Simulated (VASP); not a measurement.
# HfSc (P-6m2) in VASP: a series of runs

The runs below take HfSc through single point, with PBEsol.

All numbers are computed with VASP 6.6.1; they aren't measurements. Logs are shortened: lines on timing, memory, paths and dates and some standing lists are left out, and cuts for length are marked.

### 1 The structure

Symmetry: P-6m2, No. 187, hexagonal system. The conventional cell has a = 3.185 Å, b = 3.185 Å, c = 5.018 Å, α = 90.00°, β = 90.00°, γ = 120.00°. Hf (site symmetry -6m2) is surrounded by 6 Sc at 3.11 Å and 6 Hf at 3.19 Å. Sc (site symmetry -6m2) is surrounded by 6 Hf at 3.11 Å and 6 Sc at 3.19 Å.

The cell comes from a database or a generator and needn't be the stable form of this composition.

### 2 Single point, PBEsol

File INCAR:

```
SYSTEM = HfSc
PREC = Accurate
ENCUT = 520
EDIFF = 1E-7
ISMEAR = -1
SIGMA = 0.15
LREAL = .False.
LASPH = .True.
NELM = 60
ALGO = Normal
ISIF = 2
LWAVE = .False.
LCHARG = .False.
GGA = PS
NBANDS = 18
```

File KPOINTS:

```
Automatic mesh
0
Gamma
  10 10 6
  0 0 0
```

File POSCAR:

```
HfSc
1.0
    3.1851921006      0.0000000000      0.0000000000
   -1.5925960503      2.7584580307      0.0000000000
    0.0000000000      0.0000000000      5.0176016231
Hf Sc
1 1
Direct
    0.6666666667      0.3333333333      0.5000000000
    0.3333333333      0.6666666667      0.0000000000
```

Potentials or basis: VASP PAW PBE potentials, release 64 (Hf_pv, Sc_sv).

On the command line:

```bash
cat potpaw_PBE.64/Hf_pv/POTCAR potpaw_PBE.64/Sc_sv/POTCAR > POTCAR
mpirun -np 1 vasp_std > vasp.out
```

OUTCAR:

```text
SYSTEM = HfSc
   PREC = Accurate
   ENCUT = 520
   EDIFF = 1E-7
   ISMEAR = -1
   LREAL = .False.
   LASPH = .True.
   NELM = 60
   ISIF = 2
   GGA = PS

 ion  position               nearest neighbor table
   1  0.667  0.333  0.500-   2 3.11   2 3.11   2 3.11   2 3.11   2 3.11   2 3.11
   2  0.333  0.667  0.000-   1 3.11   1 3.11   1 3.11   1 3.11   1 3.11   1 3.11

  LATTYP: Found a hexagonal cell.
 ALAT       =     3.1851921006
 C/A-ratio  =     1.5752901127

  Lattice vectors:

 A1 = (   3.1851921006,   0.0000000000,   0.0000000000)
 A2 = (  -1.5925960503,   2.7584580307,   0.0000000000)
 A3 = (   0.0000000000,   0.0000000000,   5.0176016231)

Analysis of symmetry for initial positions (statically):
=====================================================================
 Subroutine PRICEL returns:
 Original cell was already a primitive cell.

 Routine SETGRP: Setting up the symmetry group for a
 hexagonal supercell.

 Subroutine GETGRP returns: Found 12 space group operations
 (whereof 12 operations were pure point group operations)
 out of a pool of 24 trial point group operations.

The static configuration has the point symmetry D_3h.

Analysis of symmetry for dynamics (positions and initial velocities):
=====================================================================
 Subroutine PRICEL returns:
 Original cell was already a primitive cell.

 Routine SETGRP: Setting up the symmetry group for a
 hexagonal supercell.

 Subroutine GETGRP returns: Found 12 space group operations
 (whereof 12 operations were pure point group operations)
 out of a pool of 24 trial point group operations.

The dynamic configuration has the point symmetry D_3h.

 Subroutine INISYM returns: Found 12 space group operations
 (whereof 12 operations are pure point group operations),
 and found     1 'primitive' translations

----------------------------------------------------------------------------------------

                                     Primitive cell

  volume of cell :      44.0857

  direct lattice vectors                    reciprocal lattice vectors
     3.185192101  0.000000000  0.000000000     0.313952807  0.181260688  0.000000000
    -1.592596050  2.758458031  0.000000000     0.000000000  0.362521376  0.000000000
     0.000000000  0.000000000  5.017601623     0.000000000  0.000000000  0.199298405

  length of vectors
     3.185192101  3.185192755  5.017601623     0.362521450  0.362521376  0.199298405

  position of ions in fractional coordinates (direct lattice)
     0.666666667  0.333333333  0.500000000
     0.333333333  0.666666667  0.000000000

  ion indices of the primitive-cell ions
   primitive index   ion index
                 1           1
                 2           2

----------------------------------------------------------------------------------------

 KPOINTS: Automatic mesh

Automatic generation of k-mesh.
 Grid dimensions read from file:
 generate k-points for:   10   10    6

 Generating k-lattice:

  Cartesian coordinates                     Fractional coordinates (reciprocal lattice)
     0.031395281  0.018126069  0.000000000     0.100000000  0.000000000  0.000000000
     0.000000000  0.036252138  0.000000000     0.000000000  0.100000000  0.000000000
     0.000000000  0.000000000  0.033216401     0.000000000  0.000000000  0.166666667

  Length of vectors
     0.036252145  0.036252138  0.033216401

  Shift w.r.t. Gamma in fractional coordinates (k-lattice)
     0.000000000  0.000000000  0.000000000

 Subroutine IBZKPT returns following result:
 ===========================================

 Found     56 irreducible k-points:

 Following reciprocal coordinates:
            Coordinates               Weight
  0.000000  0.000000  0.000000      1.000000
  0.100000  0.000000  0.000000      6.000000
  0.200000  0.000000  0.000000      6.000000
  0.300000 -0.000000  0.000000      6.000000
  0.400000 -0.000000  0.000000      6.000000
  0.500000 -0.000000  0.000000      3.000000
[... 16 lines left out ...]
  0.300000  0.100000  0.166667     24.000000
  0.400000  0.100000  0.166667     24.000000
 [... further k-points ...]
   k-points           NKPTS =     56   k-points in BZ     NKDIM =     56   number of bands    NBANDS=     18
   number of dos      NEDOS =    301   number of ions     NIONS =      2
   total plane-waves  NPLWV =  23040
   dimension x,y,z NGX =    24 NGY =   24 NGZ =   40
   dimension x,y,z NGXF=    48 NGYF=   48 NGZF=   80
   ions per type =               1   1
   NGX,Y,Z   is equivalent  to a cutoff of  12.53, 12.53, 13.25 a.u.
   NGXF,Y,Z  is equivalent  to a cutoff of  25.05, 25.05, 26.51 a.u.
 SYSTEM =  HfSc
   PREC   = accura    normal or accurate (medium, high low for compatibility)
   ISTART =      0    job   : 0-new  1-cont  2-samecut
   ICHARG =      2    charge: 1-file 2-atom 10-const
   ISPIN  =      1    spin polarized calculation?
   LNONCOLLINEAR =      F non collinear calculations
   LSORBIT =      F    spin-orbit coupling
   LASPH  =      T    aspherical Exc in radial PAW
   ENCUT  =  520.0 eV  38.22 Ry    6.18 a.u.   5.92  5.92  9.33*2*pi/ulx,y,z
   NELM   =     60;   NELMIN=  2; NELMDL= -5     # of ELM steps
   EDIFF  = 0.1E-06   stopping-criterion for ELM
   LREAL  =      F    real-space projection
   EDIFFG = 0.1E-05   stopping-criterion for IOM
   NSW    =      0    number of steps for IOM
   IBRION =     -1    ionic relax: 0-MD 1-quasi-New 2-CG
   NFREE  =      0    steps in history (QN), initial steepest desc. (CG)
   ISIF   =      2    stress and relaxation
   ISYM   =      2    0-nonsym 1-usesym 2-fastsym
   POTIM  = 0.5000    time-step for ionic-motion
   TEBEG  =    0.0;   TEEND  =   0.0 temperature during run
   PSTRESS=    0.0 pullay stress
   NELECT =      21.0000    total number of electrons
   NUPDOWN=      -1.0000    fix difference up-down
   EMIN   =  10.00;   EMAX   =-10.00  energy-range for DOS
   EFERMI =   0.00;   METHOD = LEGACY
   ISMEAR =    -1;   SIGMA  =   0.15  broadening in eV -4-tet -1-fermi 0-gaus
   EFERMI_NEDOS =   21; number of points for ismear=-14 and -15
   IALGO  =     38    algorithm
   IMIX   =      4    mixing-type and parameters
     AMIX     =   0.40;   BMIX     =  1.00
     AMIX_MAG =   1.60;   BMIX_MAG =  1.00
  volume/ion in A,a.u.               =      22.04       148.75
  Fermi-wavevector in a.u.,A,eV,Ry     =   1.278543  2.416095 22.241051  1.634671
  Thomas-Fermi vector in A             =   2.411079
   LORBIT       =      0    0 simple, 1 ext, 2 COOP (PROOUT), +10 PAW based schemes
   GGA     = PS    functional components
   LHFCALC =     F    Hartree Fock is set to
   AEXX    =    0.0000 exact exchange contribution
   IVDW    =     0    specifies the selected vdW correction
   LEPSILON=     F    determine dielectric tensor
   LRPA    =     F    only Hartree local field effects (RPA)
 non-spin polarized calculation
  energy-cutoff  :      520.00
  volume of cell :       44.09
 maximum number of plane-waves:      1202
 NGX is ok and might be reduce to    24
   NGX = 11   NGY = 11   NGZ = 19

 number of electron      20.9999999 magnetization

 Free energy of the ion-electron system (eV)
  ---------------------------------------------------
  ext. energy  EPLUGINS =         0.00000000
  ---------------------------------------------------
  free energy    TOTEN  =       -17.16765996 eV

  energy without entropy =      -16.98656525  energy(sigma->0) =      -17.07711260

 E-fermi :   4.4401     XC(G=0): -10.9681

 val. band max:        4.4303080902   @ k =   0.2000   0.0000   0.5000
 cond. band min:       4.4671100416   @ k =   0.4000   0.1000   0.5000
 fundamental gap:      0.0368019514
 Fermi energy:         4.4400641674

 k-point     1 :       0.0000    0.0000    0.0000
  band No.  band energies     occupation
      1     -44.3663      2.00000
      2     -26.0276      2.00000
      3     -25.5714      2.00000
      4     -25.5714      2.00000
      5     -23.0848      2.00000
      6     -22.8996      2.00000
[... 10 lines left out ...]
     17       7.1335      0.00000
     18       9.3765      0.00000

 k-point     2 :       0.1000    0.0000    0.0000
  band No.  band energies     occupation
      1     -44.3610      2.00000
      2     -26.0160      2.00000
      3     -25.6293      2.00000
      4     -25.5849      2.00000
      5     -23.0839      2.00000
      6     -22.9392      2.00000
[... 10 lines left out ...]
     17       6.9410      0.00000
     18       9.4875      0.00000

 k-point     3 :       0.2000    0.0000    0.0000
  band No.  band energies     occupation
      1     -44.3470      2.00000
      2     -25.9854      2.00000
      3     -25.7781      2.00000
      4     -25.6201      2.00000
      5     -23.0815      2.00000
      6     -23.0413      2.00000
[... 10 lines left out ...]
     17       7.5415      0.00000
     18       9.6927      0.00000

 k-point     4 :       0.3000   -0.0000    0.0000
  band No.  band energies     occupation
      1     -44.3296      2.00000
      2     -25.9571      2.00000
      3     -25.9472      2.00000
      4     -25.6632      2.00000
      5     -23.1651      2.00000
      6     -23.0786      2.00000
[... 375 lines left out ...]
      4     -25.6626      2.00000
      5     -23.1135      2.00000
      6     -23.0816      2.00000
[... 10 lines left out ...]
     17       8.3740      0.00000
     18       9.5983      0.00000

 k-point    23 :       0.3000    0.1000    0.1667
  band No.  band energies     occupation
      1     -44.3199      2.00000
      2     -26.0338      2.00000
      3     -25.9258      2.00000
      4     -25.7120      2.00000
      5     -23.2130      2.00000
      6     -23.0765      2.00000
[... 10 lines left out ...]
     17       9.2262      0.00000
     18       9.9965      0.00000

 k-point    24 :       0.4000    0.1000    0.1667
  band No.  band energies     occupation
      1     -44.3101      2.00000
      2     -26.1244      2.00000
      3     -25.9068      2.00000
      4     -25.7424      2.00000
      5     -23.2749      2.00000
      6     -23.0721      2.00000
[... 10 lines left out ...]
     17       9.3355      0.00000
     18      10.7328      0.00000

 [... further k-points ...]
[... 5 lines left out ...]
  --------------------------------------------------------------------------------------
  -------------------------------------------------------------------------------------
  Total        0.1883330      0.1883331      0.3263566      0.0000000      0.0000000     -0.0000000
  in kB        6.8444532      6.8444570     11.8605505      0.0000000      0.0000000     -0.0000000
  external PRESSURE =       8.5164869 kB  Pullay stress =       0.0000000 kB

 VOLUME and BASIS-vectors are now :
 -----------------------------------------------------------------------------
  energy-cutoff  :      520.00
  volume of cell :       44.09
      direct lattice vectors                 reciprocal lattice vectors
     3.185192101  0.000000000  0.000000000     0.313952807  0.181260688  0.000000000
    -1.592596050  2.758458031  0.000000000     0.000000000  0.362521376  0.000000000
     0.000000000  0.000000000  5.017601623     0.000000000  0.000000000  0.199298405

 POSITION                                       TOTAL-FORCE (eV/Angst)
 -----------------------------------------------------------------------------------
      1.59260      0.91949      2.50880        -0.000000      0.000000      0.000000
     -0.00000      1.83897      0.00000         0.000000      0.000000      0.000000
 -----------------------------------------------------------------------------------
    total drift:                                0.000000      0.000001     -0.000000

  FREE ENERGIE OF THE ION-ELECTRON SYSTEM (eV)
  ---------------------------------------------------
  free  energy   TOTEN  =       -17.1676599556 eV

  energy  without entropy=      -16.9865652455  energy(sigma->0) =      -17.07711260
```

Wall time 32 s (1 thread of Intel Xeon Platinum 8259CL at 2.50GHz (Skylake/Cascade Lake), shared host); peak memory 0.19 GiB.

What came out:

* Free energy: -17.1677 eV
* Pressure: 0.9 GPa
* Band gap on the k mesh: none (metal or under the smearing width)

Caveat: the PAW data sets were made with another functional, which shifts forces and pressure a little. The run has no spin-orbit coupling, so splittings on Hf are missing.

### 3 Single point, PBEsol

This run uses another cell than the first one, of 22.74 Å³/atom, 1.032 times its volume.

File INCAR:

```
PREC = Accurate
ENCUT = 520
EDIFF = 1E-6
ISMEAR = -1
SIGMA = 0.15
LREAL = F
LASPH = T
NELM = 80
ALGO = Normal
ISIF = 2
LWAVE = F
LCHARG = F
GGA = PS
NBANDS = 18
```

File KPOINTS:

```
Automatic mesh
0
Gamma
  10 10 6
```

File POSCAR:

```
HfSc
1.0
    3.2183735730      0.0000000000      0.0000000000
   -1.6091867865      2.7871940366      0.0000000000
    0.0000000000      0.0000000000      5.0698720685
Hf Sc
1 1
Direct
    0.6666666667      0.3333333333      0.5000000000
    0.3333333333      0.6666666667      0.0000000000
```

Potentials or basis: VASP PAW PBE potentials, release 64 (Hf_pv, Sc_sv).

On the command line:

```bash
cat potpaw_PBE.64/Hf_pv/POTCAR potpaw_PBE.64/Sc_sv/POTCAR > POTCAR
mpirun -np 1 vasp_std > vasp.out
```

Wall time 33 s (1 thread of Intel Xeon Platinum 8259CL at 2.50GHz (Skylake/Cascade Lake), shared host); peak memory 0.19 GiB.

Results (log left out):

```
Free energy            : -17.1642 eV
Pressure               : -1.7 GPa
Band gap on the k mesh : none (metal or under the smearing width)
```

Stress tensor (GPa, compression positive):
```
-1.89  0.00  0.00
 0.00 -1.89  0.00
 0.00  0.00 -1.35
```

Levels at points of the mesh, in eV from the Fermi level:
| k point | band 7 | band 8 | band 9 | band 10 | band 11 | band 12 | band 13 | band 14 | band 15 | band 16 |
| --- | --- | --- | --- | --- | --- | --- | --- | --- | --- | --- |
| (0.00, 0.00, 0.00) | -27.44 | -6.31 | -2.57 | 0.79 | 1.54 | 1.54 | 1.83 | 2.19 | 2.19 | 2.62 |
| (0.50, 0.00, 0.00) | -27.52 | -2.68 | -1.56 | -1.43 | -0.43 | 1.25 | 1.26 | 1.95 | 4.27 | 5.24 |
| (0.00, 0.00, 0.50) | -27.44 | -5.15 | -3.66 | 0.40 | 0.97 | 1.34 | 1.34 | 1.58 | 1.58 | 3.86 |
| (0.50, 0.00, 0.50) | -27.53 | -2.66 | -2.24 | -0.42 | -0.06 | 1.39 | 1.40 | 2.57 | 2.83 | 4.32 |

Caveat: the PAW data sets were made with another functional, which shifts forces and pressure a little. The run has no spin-orbit coupling, so splittings on Hf are missing.

### 4 Single point, PBEsol

This run uses another cell than the first one, of 23.44 Å³/atom, 1.063 times its volume.

File INCAR:

```
SYSTEM = HfSc
ALGO = Normal
EDIFF = 1E-6
ENCUT = 520
GGA = PS
ISIF = 2
ISMEAR = -1
LASPH = .TRUE.
LCHARG = .FALSE.
LREAL = .FALSE.
LWAVE = .FALSE.
NBANDS = 18
NELM = 60
PREC = Accurate
SIGMA = 0.15
```

File KPOINTS:

```
k-points
0
G
  10 10 6
  0 0 0
```

File POSCAR:

```
HfSc
1.0
    3.2508845974      0.0000000000      0.0000000000
   -1.6254422987      2.8153494173      0.0000000000
    0.0000000000      0.0000000000      5.1210863638
Hf Sc
1 1
Direct
    0.6666666667      0.3333333333      0.5000000000
    0.3333333333      0.6666666667      0.0000000000
```

Potentials or basis: VASP PAW PBE potentials, release 64 (Hf_pv, Sc_sv).

On the command line:

```bash
cat potpaw_PBE.64/Hf_pv/POTCAR potpaw_PBE.64/Sc_sv/POTCAR > POTCAR
mpirun -np 1 vasp_std > vasp.out
```

OUTCAR:

```text
SYSTEM = HfSc
   EDIFF = 1E-6
   ENCUT = 520
   GGA = PS
   ISIF = 2
   ISMEAR = -1
   LASPH = .TRUE.
   LREAL = .FALSE.
   NELM = 60
   PREC = Accurate

 ion  position               nearest neighbor table
   1  0.667  0.333  0.500-   2 3.17   2 3.17   2 3.17   2 3.17   2 3.17   2 3.17
   2  0.333  0.667  0.000-   1 3.17   1 3.17   1 3.17   1 3.17   1 3.17   1 3.17

  LATTYP: Found a hexagonal cell.
 ALAT       =     3.2508845974
 C/A-ratio  =     1.5752901127

  Lattice vectors:

 A1 = (   3.2508845974,   0.0000000000,   0.0000000000)
[... 190 lines left out ...]
      5     -23.6409      2.00000
      6     -23.4890      2.00000
[... 481 lines left out ...]
      5     -23.7940      2.00000
      6     -23.6246      2.00000
[... 10 lines left out ...]
     17       8.6206      0.00000
     18       9.9136      0.00000

 [... further k-points ...]
[... 5 lines left out ...]
  --------------------------------------------------------------------------------------
  -------------------------------------------------------------------------------------
  Total       -1.2152578     -1.2152585     -1.0423890      0.0000000      0.0000000      0.0000000
  in kB      -41.5415846    -41.5416074    -35.6323498      0.0000000      0.0000000      0.0000000
  external PRESSURE =     -39.5718472 kB  Pullay stress =       0.0000000 kB

 VOLUME and BASIS-vectors are now :
 -----------------------------------------------------------------------------
  energy-cutoff  :      520.00
  volume of cell :       46.87
      direct lattice vectors                 reciprocal lattice vectors
     3.250884597  0.000000000  0.000000000     0.307608582  0.177597849  0.000000000
    -1.625442299  2.815349417  0.000000000     0.000000000  0.355195698  0.000000000
     0.000000000  0.000000000  5.121086364     0.000000000  0.000000000  0.195271067

 POSITION                                       TOTAL-FORCE (eV/Angst)
 -----------------------------------------------------------------------------------
      1.62544      0.93845      2.56054         0.000000      0.000000      0.000000
     -0.00000      1.87690      0.00000        -0.000000      0.000000      0.000000
 -----------------------------------------------------------------------------------
    total drift:                                0.000000      0.000001     -0.000000

  FREE ENERGIE OF THE ION-ELECTRON SYSTEM (eV)
  ---------------------------------------------------
  free  energy   TOTEN  =       -17.1397867844 eV

  energy  without entropy=      -16.9504242514  energy(sigma->0) =      -17.04510552
```

stdout:

```text
POSCAR found type information on POSCAR HfSc
 POSCAR found :  2 types and       2 ions
 scaLAPACK will be used
 -----------------------------------------------------------------------------
|                                                                             |
|                                                                             |
|     You enforced a specific xc type in the INCAR file but a different       |
|     I HOPE YOU KNOW WHAT YOU ARE DOING!                                     |
|                                                                             |
 -----------------------------------------------------------------------------

 LDA part: xc-table for (Slater+PW92), standard interpolation
 POSCAR, INCAR and KPOINTS ok, starting setup
 FFT: planning ... GRIDC
 FFT: planning ... GRID_SOFT
 FFT: planning ... GRID
 WAVECAR not read
 entering main loop
```

Wall time 32 s (1 thread of Intel Xeon Platinum 8259CL at 2.50GHz (Skylake/Cascade Lake), shared host); peak memory 0.19 GiB.

What came out:

| Property | Result |
| --- | --- |
| Free energy | -17.1398 eV |
| Pressure | -4.0 GPa |
| Band gap on the k mesh | none (metal or under the smearing width) |

Levels at points of the mesh, in eV from the Fermi level:
| k point | band 9 | band 10 | band 11 | band 12 | band 13 | band 14 |
| --- | --- | --- | --- | --- | --- | --- |
| (0.00, 0.00, 0.00) | -2.51 | 0.69 | 1.51 | 1.51 | 1.79 | 2.14 |
| (0.50, 0.00, 0.00) | -1.51 | -1.36 | -0.47 | 1.22 | 1.23 | 1.89 |
| (0.00, 0.00, 0.50) | -3.65 | 0.40 | 0.95 | 1.32 | 1.32 | 1.55 |
| (0.50, 0.00, 0.50) | -2.17 | -0.39 | -0.06 | 1.29 | 1.33 | 2.50 |

Caveat: the PAW data sets were made with another functional, which shifts forces and pressure a little. Spin-orbit coupling is left out, which matters for the levels of Hf.

[end of part 1 of 2]
